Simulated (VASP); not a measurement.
# Mg3Sc (Pm-3m) in VASP: notebook

Runs on Mg3Sc. Level: r2SCAN. Tasks: single point, relaxation of cell and atoms.

Everything below comes from runs of VASP 6.6.1. Logs are shortened: lines on timing, memory, paths and dates and some standing lists are left out, and cuts for length are marked.

## 1. The cell of the first run

The structure is cubic, space group Pm-3m (No. 221). Conventional cell: a = 4.499 Å, b = 4.499 Å, c = 4.499 Å, α = 90.00°, β = 90.00°, γ = 90.00°. Mg (site symmetry 4/mmm) has 8 Mg at 3.18 Å and 4 Sc at 3.18 Å within 4.2 Å. Sc (site symmetry m-3m) has 12 Mg at 3.18 Å within 4.2 Å.

## 2. Single point, r2SCAN

Input file POSCAR:

```
Mg3Sc
1.0
    4.4989135606      0.0000000000      0.0000000000
    0.0000000000      4.4989135606      0.0000000000
    0.0000000000      0.0000000000      4.4989135606
Mg Sc
3 1
Direct
    0.5000000000      0.5000000000      0.0000000000
    0.5000000000      0.0000000000      0.5000000000
    0.0000000000      0.5000000000      0.5000000000
    0.0000000000      0.0000000000      0.0000000000
```

Input file INCAR.step1:

```
PREC     = Accurate       # precision mode
ENCUT    = 520            # plane-wave cutoff, eV
ISMEAR   = 1              # smearing method
SIGMA    = 0.05           # smearing width, eV
LREAL    = False          # projectors in reciprocal space
LASPH    = True           # aspherical terms in the spheres
NELM     = 100            # most SCF steps
NBANDS   = 16             # bands
GGA      = PE             # functional
ALGO     = Normal         # electronic algorithm
EDIFF    = 1E-4           # SCF threshold, eV
LWAVE    = True           # write WAVECAR
LCHARG   = False          # write CHGCAR
```

Input file INCAR.step2:

```
PREC     = Accurate       # precision mode
ENCUT    = 520            # plane-wave cutoff, eV
EDIFF    = 1E-6           # SCF threshold, eV
ISMEAR   = 1              # smearing method
SIGMA    = 0.05           # smearing width, eV
LREAL    = False          # projectors in reciprocal space
LASPH    = True           # aspherical terms in the spheres
NELM     = 100            # most SCF steps
ALGO     = Normal         # electronic algorithm
ISIF     = 2              # what is computed and relaxed
LWAVE    = False          # write WAVECAR
LCHARG   = True           # write CHGCAR
METAGGA  = R2SCAN         # meta-GGA
LMIXTAU  = True         
LELF     = True           # ELF
LVHAR    = True         
NBANDS   = 16             # bands
ISTART   = 1
```

Input file KPOINTS:

```
Automatic mesh
0
Gamma
  5 5 5
```

Potentials or basis: VASP PAW PBE potentials, release 64 (Mg, Sc_sv).

Launch:

```
cat potpaw_PBE.64/Mg/POTCAR potpaw_PBE.64/Sc_sv/POTCAR > POTCAR
cp INCAR.step1 INCAR
mpirun -np 1 vasp_std > vasp.out
cp INCAR.step2 INCAR
mpirun -np 1 vasp_std > vasp.out
```

OUTCAR:

```text
PREC = Accurate
   ENCUT = 520
   EDIFF = 1E-6
   ISMEAR = 1
   LREAL = False
   LASPH = True
   NELM = 100
   ISIF = 2
   METAGGA = R2SCAN
   ISTART = 1

 ion  position               nearest neighbor table
   1  0.500  0.500  0.000-   2 3.18   3 3.18   4 3.18   2 3.18   3 3.18   2 3.18   4 3.18   2 3.18
                             3 3.18   4 3.18   3 3.18   4 3.18
   2  0.500  0.000  0.500-   1 3.18   3 3.18   4 3.18   1 3.18   4 3.18   1 3.18   3 3.18   1 3.18
                             3 3.18   4 3.18   4 3.18   3 3.18
   3  0.000  0.500  0.500-   1 3.18   2 3.18   4 3.18   1 3.18   4 3.18   2 3.18   4 3.18   4 3.18
                             1 3.18   2 3.18   1 3.18   2 3.18
   4  0.000  0.000  0.000-   1 3.18   2 3.18   3 3.18   2 3.18   3 3.18   1 3.18   3 3.18   3 3.18
                             1 3.18   2 3.18   2 3.18   1 3.18

  LATTYP: Found a simple cubic cell.
 ALAT       =     4.4989135606

  Lattice vectors:

 A1 = (   4.4989135606,   0.0000000000,   0.0000000000)
 A2 = (   0.0000000000,   4.4989135606,   0.0000000000)
 A3 = (   0.0000000000,   0.0000000000,   4.4989135606)

Analysis of symmetry for initial positions (statically):
=====================================================================
 Subroutine PRICEL returns:
 Original cell was already a primitive cell.

 Routine SETGRP: Setting up the symmetry group for a
 simple cubic supercell.

 Subroutine GETGRP returns: Found 48 space group operations
 (whereof 48 operations were pure point group operations)
 out of a pool of 48 trial point group operations.

The static configuration has the point symmetry O_h .

Analysis of symmetry for dynamics (positions and initial velocities):
=====================================================================
 Subroutine PRICEL returns:
 Original cell was already a primitive cell.

 Routine SETGRP: Setting up the symmetry group for a
 simple cubic supercell.

 Subroutine GETGRP returns: Found 48 space group operations
 (whereof 48 operations were pure point group operations)
 out of a pool of 48 trial point group operations.

The dynamic configuration has the point symmetry O_h .

 Subroutine INISYM returns: Found 48 space group operations
 (whereof 48 operations are pure point group operations),
 and found     1 'primitive' translations

----------------------------------------------------------------------------------------

                                     Primitive cell

[... 82 lines left out ...]
   NSW    =      0    number of steps for IOM
   IBRION =     -1    ionic relax: 0-MD 1-quasi-New 2-CG
   NFREE  =      0    steps in history (QN), initial steepest desc. (CG)
   ISIF   =      2    stress and relaxation
   ISYM   =      2    0-nonsym 1-usesym 2-fastsym
   POTIM  = 0.5000    time-step for ionic-motion
   TEBEG  =    0.0;   TEEND  =   0.0 temperature during run
   PSTRESS=    0.0 pullay stress
   NELECT =      17.0000    total number of electrons
   NUPDOWN=      -1.0000    fix difference up-down
   EMIN   =  10.00;   EMAX   =-10.00  energy-range for DOS
   EFERMI =   0.00;   METHOD = LEGACY
   ISMEAR =     1;   SIGMA  =   0.05  broadening in eV -4-tet -1-fermi 0-gaus
   EFERMI_NEDOS =   21; number of points for ismear=-14 and -15
   IALGO  =     38    algorithm
   IMIX   =      4    mixing-type and parameters
     AMIX     =   0.40;   BMIX     =  1.00
     AMIX_MAG =   1.60;   BMIX_MAG =  1.00
  volume/ion in A,a.u.               =      22.76       153.62
  Fermi-wavevector in a.u.,A,eV,Ry     =   0.935657  1.768136 11.911283  0.875455
  Thomas-Fermi vector in A             =   2.062587
   LORBIT       =      0    0 simple, 1 ext, 2 COOP (PROOUT), +10 PAW based schemes
   METAGGA = R2SCAN    functional components
   LHFCALC =     F    Hartree Fock is set to
   AEXX    =    0.0000 exact exchange contribution
   IVDW    =     0    specifies the selected vdW correction
   LEPSILON=     F    determine dielectric tensor
   LRPA    =     F    only Hartree local field effects (RPA)
 non-spin polarized calculation
 Methfessel and Paxton  Order N= 1 SIGMA  =   0.05
  energy-cutoff  :      520.00
  volume of cell :       91.06
 maximum number of plane-waves:      2473
 NGX is ok and might be reduce to    36
   NGX = 17   NGY = 17   NGZ = 17

 number of electron      17.0000003 magnetization

 Free energy of the ion-electron system (eV)
  ---------------------------------------------------
  ext. energy  EPLUGINS =         0.00000000
  ---------------------------------------------------
  free energy    TOTEN  =       -23.98686646 eV

  energy without entropy =      -23.98609816  energy(sigma->0) =      -23.98661036

 E-fermi :   2.9880     XC(G=0):  -9.5434

 val. band max:        2.8936380220   @ k =   0.2000   0.2000   0.0000
 cond. band min:       3.0013164087   @ k =   0.4000   0.0000   0.0000
 fundamental gap:      0.1076783866
 Fermi energy:         2.9880170446

 k-point     1 :       0.0000    0.0000    0.0000
  band No.  band energies     occupation
      1     -49.0667      2.00000
      2     -26.7238      2.00000
      3     -26.7238      2.00000
      4     -26.7238      2.00000
      5      -3.9769      2.00000
      6       2.1861      2.00000
[... 167 lines left out ...]
      3     -26.7295      2.00000
      4     -26.7295      2.00000
      5      -0.3976      2.00000
      6       0.9073      2.00000
[... 8 lines left out ...]
     15       6.8354      0.00000
     16       6.8354      0.00000

------------------------ aborting loop because EDIFF is reached ----------------------------------------

  FORCE on cell =-STRESS in cart. coord.  units (eV):
  Direction    XX          YY          ZZ          XY          YZ          ZX
  --------------------------------------------------------------------------------------
  -------------------------------------------------------------------------------------
  Total       -0.0602312     -0.0602312     -0.0602312      0.0000000     -0.0000000      0.0000000
  in kB       -1.0597642     -1.0597642     -1.0597642      0.0000000     -0.0000000      0.0000000
  external PRESSURE =      -1.0597642 kB  Pullay stress =       0.0000000 kB

 VOLUME and BASIS-vectors are now :
 -----------------------------------------------------------------------------
  energy-cutoff  :      520.00
  volume of cell :       91.06
      direct lattice vectors                 reciprocal lattice vectors
     4.498913561  0.000000000  0.000000000     0.222275887  0.000000000  0.000000000
     0.000000000  4.498913561  0.000000000     0.000000000  0.222275887  0.000000000
     0.000000000  0.000000000  4.498913561     0.000000000  0.000000000  0.222275887

 POSITION                                       TOTAL-FORCE (eV/Angst)
 -----------------------------------------------------------------------------------
      2.24946      2.24946      0.00000         0.000000      0.000000      0.000000
      2.24946      0.00000      2.24946         0.000000      0.000000      0.000000
      0.00000      2.24946      2.24946         0.000000      0.000000      0.000000
      0.00000      0.00000      0.00000         0.000000      0.000000      0.000000
 -----------------------------------------------------------------------------------
    total drift:                               -0.000000     -0.000000     -0.000000

  FREE ENERGIE OF THE ION-ELECTRON SYSTEM (eV)
  ---------------------------------------------------
  free  energy   TOTEN  =       -23.9868664566 eV

  energy  without entropy=      -23.9860981589  energy(sigma->0) =      -23.98661036
```

OUTCAR.step1:

```text
PREC = Accurate
   ENCUT = 520
   ISMEAR = 1
   LREAL = False
   LASPH = True
[... 405 lines left out ...]
      2.24946      2.24946      0.00000         0.000000      0.000000      0.000000
      2.24946      0.00000      2.24946         0.000000      0.000000      0.000000
      0.00000      2.24946      2.24946         0.000000      0.000000      0.000000
      0.00000      0.00000      0.00000         0.000000      0.000000      0.000000
 -----------------------------------------------------------------------------------
    total drift:                               -0.000000     -0.000000     -0.000000

  FREE ENERGIE OF THE ION-ELECTRON SYSTEM (eV)
  ---------------------------------------------------
  free  energy   TOTEN  =       -10.9421069377 eV

  energy  without entropy=      -10.9417887580  energy(sigma->0) =      -10.94200088
```

OSZICAR.step1:

```text
N       E                     dE             d eps       ncg     rms          rms(c)
DAV:   1     0.855282857513E+02    0.85528E+02   -0.64261E+03   320   0.863E+02
DAV:   2    -0.894187867502E+01   -0.94470E+02   -0.91480E+02   320   0.265E+02
DAV:   3    -0.118928784064E+02   -0.29510E+01   -0.28292E+01   480   0.455E+01
DAV:   4    -0.119890831816E+02   -0.96205E-01   -0.95928E-01   408   0.855E+00
DAV:   5    -0.119911084512E+02   -0.20253E-02   -0.20251E-02   496   0.109E+00    0.543E+00
DAV:   6    -0.110148298595E+02    0.97628E+00   -0.38395E+00   528   0.191E+01    0.143E+00
DAV:   7    -0.109724353745E+02    0.42394E-01   -0.19601E-01   464   0.380E+00    0.949E-01
DAV:   8    -0.109446618223E+02    0.27774E-01   -0.84958E-02   520   0.247E+00    0.372E-01
DAV:   9    -0.109425910385E+02    0.20708E-02   -0.21131E-02   504   0.158E+00    0.109E-01
DAV:  10    -0.109422144153E+02    0.37662E-03   -0.37991E-03   512   0.608E-01    0.578E-02
DAV:  11    -0.109421059809E+02    0.10843E-03   -0.46175E-04   424   0.228E-01    0.580E-03
DAV:  12    -0.109421069377E+02   -0.95684E-06   -0.25649E-05   176   0.393E-02
   1 F= -.10942107E+02 E0= -.10942001E+02  d E =-.318180E-03
```

Wall time 44 s (1 thread of AMD EPYC 9R45 (Zen 5), shared host); peak memory 0.19 GiB.

Results:

* Free energy: -23.9869 eV
* Pressure: -0.1 GPa
* Band gap on the k mesh: zero (an odd number of electrons rules out a gap without spin polarisation)

Caveat: the PAW data sets were made with another functional, which shifts forces and pressure a little.

[end of part 1 of 2]
